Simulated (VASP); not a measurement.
# Ir3Os (Pm-3m) in VASP: notebook

Ir3Os is run at these levels: PBEsol; tasks: single point, relaxation of cell and atoms.

Program: VASP 6.6.1. These are calculated values, not measurements. Logs are shortened: lines on timing, memory, paths and dates and some standing lists are left out, and cuts for length are marked.

## (1) The cell of the first run

Symmetry: Pm-3m, No. 221, cubic system. The conventional cell has a = 3.770 Å, b = 3.770 Å, c = 3.770 Å, α = 90.00°, β = 90.00°, γ = 90.00°. Within 3.5 Å of Os (site symmetry m-3m) lie 12 Ir at 2.67 Å. Within 3.5 Å of Ir (site symmetry 4/mmm) lie 4 Os at 2.67 Å and 8 Ir at 2.67 Å.

## (2) Single point, PBEsol

File INCAR:

```
SYSTEM = Ir3Os
ALGO = Normal
EDIFF = 1E-7
ENCUT = 520
GGA = PS
ISIF = 2
ISMEAR = -1
LASPH = .True.
LCHARG = .False.
LREAL = .False.
LWAVE = .False.
NBANDS = 26
NELM = 80
PREC = Accurate
SIGMA = 0.05
```

File KPOINTS:

```
k-points
0
Gamma
  7 7 7
  0 0 0
```

File POSCAR:

```
Ir3Os
1.0
    3.7699210227      0.0000000000      0.0000000000
    0.0000000000      3.7699210227      0.0000000000
    0.0000000000      0.0000000000      3.7699210227
Os Ir
1 3
Direct
    0.0000000000      0.0000000000      0.0000000000
    0.0000000000      0.5000000000      0.5000000000
    0.5000000000      0.5000000000      0.0000000000
    0.5000000000      0.0000000000      0.5000000000
```

Potentials or basis: VASP PAW PBE potentials, release 64 (Os, Ir).

The run is started by

```
cat potpaw_PBE.64/Os/POTCAR potpaw_PBE.64/Ir/POTCAR > POTCAR
mpirun -np 1 vasp_std > vasp.out
```

OUTCAR:

```text
SYSTEM = Ir3Os
   EDIFF = 1E-7
   ENCUT = 520
   GGA = PS
   ISIF = 2
   ISMEAR = -1
   LASPH = .True.
   LREAL = .False.
   NELM = 80
   PREC = Accurate

 ion  position               nearest neighbor table
   1  0.000  0.000  0.000-   2 2.67   3 2.67   4 2.67   2 2.67   4 2.67   2 2.67   3 2.67   2 2.67
                             3 2.67   4 2.67   4 2.67   3 2.67
   2  0.000  0.500  0.500-   1 2.67   3 2.67   4 2.67   1 2.67   3 2.67   1 2.67   4 2.67   1 2.67
                             3 2.67   4 2.67   3 2.67   4 2.67
   3  0.500  0.500  0.000-   1 2.67   2 2.67   4 2.67   2 2.67   4 2.67   1 2.67   4 2.67   4 2.67
                             1 2.67   2 2.67   2 2.67   1 2.67
   4  0.500  0.000  0.500-   1 2.67   2 2.67   3 2.67   1 2.67   3 2.67   2 2.67   3 2.67   3 2.67
                             1 2.67   2 2.67   1 2.67   2 2.67

  LATTYP: Found a simple cubic cell.
 ALAT       =     3.7699210227

  Lattice vectors:

 A1 = (   3.7699210227,   0.0000000000,   0.0000000000)
 A2 = (   0.0000000000,   3.7699210227,   0.0000000000)
 A3 = (   0.0000000000,   0.0000000000,   3.7699210227)

Analysis of symmetry for initial positions (statically):
=====================================================================
 Subroutine PRICEL returns:
 Original cell was already a primitive cell.

 Routine SETGRP: Setting up the symmetry group for a
 simple cubic supercell.

 Subroutine GETGRP returns: Found 48 space group operations
 (whereof 48 operations were pure point group operations)
 out of a pool of 48 trial point group operations.

The static configuration has the point symmetry O_h .

Analysis of symmetry for dynamics (positions and initial velocities):
=====================================================================
 Subroutine PRICEL returns:
 Original cell was already a primitive cell.

 Routine SETGRP: Setting up the symmetry group for a
 simple cubic supercell.

 Subroutine GETGRP returns: Found 48 space group operations
 (whereof 48 operations were pure point group operations)
 out of a pool of 48 trial point group operations.

The dynamic configuration has the point symmetry O_h .

 Subroutine INISYM returns: Found 48 space group operations
 (whereof 48 operations are pure point group operations),
 and found     1 'primitive' translations

----------------------------------------------------------------------------------------

                                     Primitive cell

  volume of cell :      53.5793

  direct lattice vectors                    reciprocal lattice vectors
     3.769921023  0.000000000  0.000000000     0.265257546  0.000000000  0.000000000
     0.000000000  3.769921023  0.000000000     0.000000000  0.265257546  0.000000000
     0.000000000  0.000000000  3.769921023     0.000000000  0.000000000  0.265257546

  length of vectors
     3.769921023  3.769921023  3.769921023     0.265257546  0.265257546  0.265257546

  position of ions in fractional coordinates (direct lattice)
     0.000000000  0.000000000  0.000000000
     0.000000000  0.500000000  0.500000000
     0.500000000  0.500000000  0.000000000
     0.500000000  0.000000000  0.500000000

  ion indices of the primitive-cell ions
   primitive index   ion index
                 1           1
                 2           2
                 3           3
                 4           4

----------------------------------------------------------------------------------------

 KPOINTS: k-points

Automatic generation of k-mesh.
 Grid dimensions read from file:
 generate k-points for:    7    7    7

 Generating k-lattice:

  Cartesian coordinates                     Fractional coordinates (reciprocal lattice)
     0.037893935  0.000000000  0.000000000     0.142857143  0.000000000  0.000000000
     0.000000000  0.037893935  0.000000000     0.000000000  0.142857143  0.000000000
     0.000000000  0.000000000  0.037893935     0.000000000  0.000000000  0.142857143

  Length of vectors
     0.037893935  0.037893935  0.037893935

  Shift w.r.t. Gamma in fractional coordinates (k-lattice)
     0.000000000  0.000000000  0.000000000

 Subroutine IBZKPT returns following result:
 ===========================================

 Found     20 irreducible k-points:

 Following reciprocal coordinates:
            Coordinates               Weight
  0.000000  0.000000  0.000000      1.000000
  0.142857  0.000000  0.000000      6.000000
  0.285714  0.000000  0.000000      6.000000
  0.428571  0.000000  0.000000      6.000000
  0.142857  0.142857  0.000000     12.000000
  0.285714  0.142857  0.000000     24.000000
[... 12 lines left out ...]
  0.428571  0.428571  0.285714     24.000000
  0.428571  0.428571  0.428571      8.000000
   k-points           NKPTS =     20   k-points in BZ     NKDIM =     20   number of bands    NBANDS=     26
   number of dos      NEDOS =    301   number of ions     NIONS =      4
   total plane-waves  NPLWV =  21952
[... 66 lines left out ...]
 fundamental gap:      0.0171623370
 Fermi energy:        10.9859304333

 k-point     1 :       0.0000    0.0000    0.0000
  band No.  band energies     occupation
      1      -0.7869      2.00000
      2       2.3633      2.00000
      3       2.4140      2.00000
      4       2.4140      2.00000
      5       3.0288      2.00000
      6       3.0288      2.00000
[... 18 lines left out ...]
     25      22.4382      0.00000
     26      22.4382      0.00000

 k-point     2 :       0.1429    0.0000    0.0000
  band No.  band energies     occupation
      1      -0.4627      2.00000
      2       2.5389      2.00000
      3       2.6364      2.00000
      4       2.6733      2.00000
      5       3.1724      2.00000
      6       3.2608      2.00000
[... 18 lines left out ...]
     25      21.0141      0.00000
     26      21.5208      0.00000

 k-point     3 :       0.2857    0.0000    0.0000
  band No.  band energies     occupation
      1       0.4547      2.00000
      2       2.8497      2.00000
      3       3.2927      2.00000
      4       3.3708      2.00000
      5       3.5908      2.00000
      6       3.9470      2.00000
[... 18 lines left out ...]
     25      20.0218      0.00000
     26      20.6350      0.00000

 k-point     4 :       0.4286    0.0000    0.0000
  band No.  band energies     occupation
      1       1.7368      2.00000
      2       2.7599      2.00000
      3       3.9948      2.00000
      4       4.1416      2.00000
      5       4.2339      2.00000
      6       5.0556      2.00000
[... 18 lines left out ...]
     25      19.7247      0.00000
     26      20.2698      0.00000

 k-point     5 :       0.1429    0.1429    0.0000
  band No.  band energies     occupation
      1      -0.1526      2.00000
      2       2.7738      2.00000
      3       2.8222      2.00000
      4       2.8461      2.00000
      5       3.3898      2.00000
      6       3.4030      2.00000
[... 18 lines left out ...]
     25      19.8852      0.00000
     26      22.3220      0.00000

 k-point     6 :       0.2857    0.1429    0.0000
  band No.  band energies     occupation
      1       0.7266      2.00000
      2       3.1204      2.00000
      3       3.3749      2.00000
      4       3.5137      2.00000
      5       3.7891      2.00000
      6       4.0576      2.00000
[... 311 lines left out ...]
 k-point    17 :       0.2857    0.2857    0.2857
  band No.  band energies     occupation
      1       1.8989      2.00000
      2       3.4853      2.00000
      3       3.5253      2.00000
      4       3.5253      2.00000
      5       5.3199      2.00000
      6       5.4403      2.00000
[... 18 lines left out ...]
     25      19.4111      0.00000
     26      19.4117      0.00000

 k-point    18 :       0.4286    0.2857    0.2857
  band No.  band energies     occupation
      1       2.3900      2.00000
      2       2.9983      2.00000
      3       3.4931      2.00000
      4       3.5158      2.00000
      5       5.5349      2.00000
      6       5.6487      2.00000
[... 18 lines left out ...]
     25      18.4866      0.00000
     26      18.7130      0.00000

 k-point    19 :       0.4286    0.4286    0.2857
  band No.  band energies     occupation
      1       2.4965      2.00000
      2       2.8709      2.00000
      3       2.9007      2.00000
      4       3.0535      2.00000
      5       6.0181      2.00000
      6       6.1479      2.00000
[... 18 lines left out ...]
     25      18.9358      0.00000
     26      19.9551      0.00000

 k-point    20 :       0.4286    0.4286    0.4286
  band No.  band energies     occupation
      1       2.2843      2.00000
      2       2.4663      2.00000
      3       2.4663      2.00000
      4       2.5110      2.00000
      5       6.4244      2.00000
      6       6.4244      2.00000
[... 18 lines left out ...]
     25      19.0771      0.00000
     26      19.0773      0.00000

------------------------ aborting loop because EDIFF is reached ----------------------------------------

  FORCE on cell =-STRESS in cart. coord.  units (eV):
  Direction    XX          YY          ZZ          XY          YZ          ZX
  --------------------------------------------------------------------------------------
  -------------------------------------------------------------------------------------
  Total        7.1565896      7.1565896      7.1565896      0.0000000      0.0000000     -0.0000000
  in kB      214.0030367    214.0030367    214.0030367      0.0000000      0.0000000     -0.0000000
  external PRESSURE =     214.0030367 kB  Pullay stress =       0.0000000 kB

 VOLUME and BASIS-vectors are now :
 -----------------------------------------------------------------------------
  energy-cutoff  :      520.00
  volume of cell :       53.58
      direct lattice vectors                 reciprocal lattice vectors
     3.769921023  0.000000000  0.000000000     0.265257546  0.000000000  0.000000000
     0.000000000  3.769921023  0.000000000     0.000000000  0.265257546  0.000000000
     0.000000000  0.000000000  3.769921023     0.000000000  0.000000000  0.265257546

 POSITION                                       TOTAL-FORCE (eV/Angst)
 -----------------------------------------------------------------------------------
      0.00000      0.00000      0.00000         0.000000      0.000000      0.000000
      0.00000      1.88496      1.88496         0.000000      0.000000      0.000000
      1.88496      1.88496      0.00000         0.000000      0.000000      0.000000
      1.88496      0.00000      1.88496         0.000000      0.000000      0.000000
 -----------------------------------------------------------------------------------
    total drift:                                0.000000      0.000000      0.000000

  FREE ENERGIE OF THE ION-ELECTRON SYSTEM (eV)
  ---------------------------------------------------
  free  energy   TOTEN  =       -41.3873209809 eV

  energy  without entropy=      -41.3409559244  energy(sigma->0) =      -41.36413845
```

Run time: 16 s. Hardware: 1 thread of Intel Xeon 6975P-C (Granite Rapids), shared host; peak memory 0.17 GiB.

Results:

- Free energy: -41.3873 eV
- Pressure: 21.4 GPa
- Band gap on the k mesh: zero (an odd number of electrons rules out a gap without spin polarisation)

Caveat: the cell stands under pressure; the PAW data sets were made with another functional, which shifts forces and pressure a little; spin-orbit coupling is left out, which moves the levels of the heavy elements.

## (3) Single point, PBEsol

This run uses another cell than the first one, of 13.84 Å³/atom.

File INCAR:

```
PREC     = Accurate       # precision mode
ENCUT    = 520            # plane-wave cutoff, eV
EDIFF    = 1E-6           # SCF threshold, eV
ISMEAR   = -1             # smearing method
SIGMA    = 0.05           # smearing width, eV
LREAL    = False          # projectors in reciprocal space
LASPH    = True           # aspherical terms in the spheres
NELM     = 100            # most SCF steps
ALGO     = Normal         # electronic algorithm
ISIF     = 2              # what is computed and relaxed
LWAVE    = False          # write WAVECAR
LCHARG   = True           # write CHGCAR
GGA      = PS             # functional
LELF     = True           # ELF
LVHAR    = True         
NBANDS   = 26             # bands
```

File KPOINTS:

```
regular mesh
0
Gamma
  7 7 7
```

File POSCAR:

```
Ir3Os
1.0
    3.8114456162      0.0000000000      0.0000000000
    0.0000000000      3.8114456162      0.0000000000
    0.0000000000      0.0000000000      3.8114456162
Os Ir
1 3
Direct
    0.0000000000      0.0000000000      0.0000000000
    0.0000000000      0.5000000000      0.5000000000
    0.5000000000      0.5000000000      0.0000000000
    0.5000000000      0.0000000000      0.5000000000
```

Potentials or basis: VASP PAW PBE potentials, release 64 (Os, Ir).

The run is started by

```
cat potpaw_PBE.64/Os/POTCAR potpaw_PBE.64/Ir/POTCAR > POTCAR
mpirun -np 1 vasp_std > vasp.out
```

Run time: 14 s. Hardware: 1 thread of Intel Xeon 6975P-C (Granite Rapids), shared host; peak memory 0.17 GiB.

Results (log left out):

```yaml
Free_energy: -41.5387 eV
Pressure: 6.1 GPa
Band_gap_on_the_k_mesh: zero (an odd number of electrons rules out a gap without spin polarisation)
```

Levels at points of the mesh, in eV from the Fermi level:
```csv
k point,band 14,band 15,band 16,band 17,band 18,band 19,band 20,band 21
"(0.00, 0.00, 0.00)",1.45,1.45,1.47,1.47,1.47,1.72,1.72,1.72
```

Caveat: the cell stands under pressure; the PAW data sets were made with another functional, which shifts forces and pressure a little; spin-orbit coupling is left out, which moves the levels of the heavy elements.

## (4) Single point, PBEsol

This run uses another cell than the first one, of 13.68 Å³/atom.

File INCAR:

```
  ALGO = Normal
  EDIFF = 1E-6
  ENCUT = 520
  GGA = PS
  ISIF = 2
  ISMEAR = -1
  LASPH = True
  LCHARG = False
  LREAL = False
  LWAVE = False
  NBANDS = 26
  NELM = 60
  PREC = Accurate
  SIGMA = 0.05
```

File KPOINTS:

```
k-points
0
Gamma
  7 7 7
```

File POSCAR:

```
Ir3Os
1.0
    3.7968160139      0.0000000000      0.0000000000
    0.0000000000      3.7968160139      0.0000000000
    0.0000000000      0.0000000000      3.7968160139
Os Ir
1 3
Direct
    0.0000000000      0.0000000000      0.0000000000
    0.0000000000      0.5000000000      0.5000000000
    0.5000000000      0.5000000000      0.0000000000
    0.5000000000      0.0000000000      0.5000000000
```

The run is started by

```
cat potpaw_PBE.64/Os/POTCAR potpaw_PBE.64/Ir/POTCAR > POTCAR
mpirun -np 1 vasp_std > vasp.out
```

Wall time 16 s (1 thread of Intel Xeon 6975P-C (Granite Rapids), shared host); peak memory 0.17 GiB.

The run converged. Its results:

```yaml
Free_energy: -41.5045 eV
Pressure: 11.2 GPa
Band_gap_on_the_k_mesh: zero (an odd number of electrons rules out a gap without spin polarisation)
```

Levels at points of the mesh, in eV from the Fermi level:
| k point | band 14 | band 15 | band 16 | band 17 | band 18 | band 19 | band 20 | band 21 |
| --- | --- | --- | --- | --- | --- | --- | --- | --- |
| (0.00, 0.00, 0.00) | 1.48 | 1.48 | 1.50 | 1.50 | 1.50 | 1.72 | 1.72 | 1.72 |

Caveat: the cell stands under pressure; the PAW data sets were made with another functional, which shifts forces and pressure a little; spin-orbit coupling is left out, which moves the levels of the heavy elements.

## (5) Single point, PBEsol

This run uses another cell than the first one, of 14.01 Å³/atom.

File INCAR:

```
PREC = Accurate
ENCUT = 520
EDIFF = 1E-6
ISMEAR = -1
SIGMA = 0.05
LREAL = F
LASPH = T
NELM = 100
ALGO = Normal
ISIF = 2
LWAVE = F
LCHARG = F
GGA = PS
NBANDS = 26
```

File KPOINTS:

```
Automatic mesh
0
Gamma
  7 7 7
```

File POSCAR:

```
Ir3Os
1.0
    3.8270115437      0.0000000000      0.0000000000
    0.0000000000      3.8270115437      0.0000000000
    0.0000000000      0.0000000000      3.8270115437
Os Ir
1 3
Direct
    0.0000000000      0.0000000000      0.0000000000
    0.0000000000      0.5000000000      0.5000000000
    0.5000000000      0.5000000000      0.0000000000
    0.5000000000      0.0000000000      0.5000000000
```

The run is started by

```
cat potpaw_PBE.64/Os/POTCAR potpaw_PBE.64/Ir/POTCAR > POTCAR
mpirun -np 1 vasp_std > vasp.out
```

Wall time 15 s (1 thread of Intel Xeon 6975P-C (Granite Rapids), shared host); peak memory 0.16 GiB.

The run converged. Its results:

| Quantity | Value |
| --- | --- |
| Free energy | -41.5538 eV |
| Pressure | 0.9 GPa |
| Band gap on the k mesh | zero (an odd number of electrons rules out a gap without spin polarisation) |

Levels at points of the mesh, in eV from the Fermi level:
```
           k point  band 14  band 15  band 16  band 17  band 18  band 19  band 20  band 21
(0.00, 0.00, 0.00)     1.42     1.42     1.44     1.44     1.44     1.71     1.71     1.71
```

Caveat: the PAW data sets were made with another functional, which shifts forces and pressure a little; spin-orbit coupling is left out, which moves the levels of the heavy elements.

## (6) Relaxation of cell and atoms, PBEsol

This run uses another cell than the first one, of 14.25 Å³/atom.

File INCAR:

```
PREC = Accurate
ENCUT = 600
EDIFF = 1E-7
ISMEAR = -1
SIGMA = 0.05
LREAL = F
LASPH = T
NELM = 60
ALGO = Normal
ISIF = 3
LWAVE = F
LCHARG = F
GGA = PS
IBRION = 2
NSW = 80
EDIFFG = -0.01
```

KPOINTS is that of step 5.

File POSCAR:

```
Ir3Os
1.0
    3.8480740000      0.0000000000      0.0000000000
    0.0000000000      3.8480740000      0.0000000000
    0.0000000000      0.0000000000      3.8480740000
Os Ir
1 3
Direct
    0.0000000000      0.0000000000      0.0000000000
    0.0000000000      0.5000000000      0.5000000000
    0.5000000000      0.5000000000      0.0000000000
    0.5000000000      0.0000000000      0.5000000000
```

Potentials or basis: VASP PAW PBE potentials, release 64 (Os, Ir).

The run is started by

```
cat potpaw_PBE.64/Os/POTCAR potpaw_PBE.64/Ir/POTCAR > POTCAR
mpirun -np 1 vasp_std > vasp.out
```

Wall time 45 s (1 thread of Intel Xeon 6975P-C (Granite Rapids), shared host); peak memory 0.2 GiB.

Results (log left out):

- Free energy: -41.5548 eV
- Relaxed volume: 14.05 Å³/atom
- Relaxed cell: a = 3.830 Å, b = 3.830 Å, c = 3.830 Å, α = 90.00°, β = 90.00°, γ = 90.00°
- Space group after relaxing (to 0.1 Å): Pm-3m (No. 221)
- Energy gained by relaxing: 3.4 meV/atom
- Ionic steps: 4
- Pressure after relaxing: 0.0 GPa
- Band gap on the k mesh: zero (an odd number of electrons rules out a gap without spin polarisation)

Step by step:
```tsv
step	energy change (eV)	largest force (eV/Å)	pressure (GPa)	volume (Å³)
1	0.0000	0.0000	-5.41	56.98
2	0.2231	0.0000	26.05	53.11
3	-0.0136	0.0000	-0.14	56.21
4	-0.0136	0.0000	-0.01	56.19
```

Final structure:
```xyz
4
Lattice="3.8302 0.0000 0.0000 0.0000 3.8302 0.0000 0.0000 0.0000 3.8302" Properties=species:S:1:pos:R:3 pbc="T T T"
Os    0.0000    0.0000    0.0000
Ir    0.0000    1.9151    1.9151
Ir    1.9151    1.9151    0.0000
Ir    1.9151    0.0000    1.9151
```

Levels at points of the mesh, in eV from the Fermi level:
```csv
k point,band 15,band 16,band 17,band 18,band 19,band 20
"(0.00, 0.00, 0.00)",1.42,1.43,1.43,1.43,1.71,1.71
```

Caveat: the PAW data sets were made with another functional, which shifts forces and pressure a little; spin-orbit coupling is left out, which moves the levels of the heavy elements.

## (7) The runs side by side

```tsv
task	cell	cutoff (eV)	gap on the mesh (eV)	pressure (GPa)
single point	a = 3.770 Å, 4 atoms	520	none	21.4
single point	a = 3.811 Å, 4 atoms	520	none	6.1
single point	a = 3.797 Å, 4 atoms	520	none	11.2
single point	a = 3.827 Å, 4 atoms	520	none	0.9
relaxation of cell and atoms	relaxed from a = 3.848 Å, 4 atoms	600	none	0.0
```

Alike in all rows: level PBEsol; potentials or basis VASP PAW PBE potentials, release 64 (Os, Ir); no spin polarisation; k mesh 7 × 7 × 7; smearing fermi-dirac 0.05 eV.

Caveats: the PAW data sets were made with another functional, which shifts forces and pressure a little; spin-orbit coupling is left out, which moves the levels of the heavy elements; the cell stands under pressure (at least some runs).

Total energies depend on the potentials used, so only differences within one code and one set of settings carry meaning.
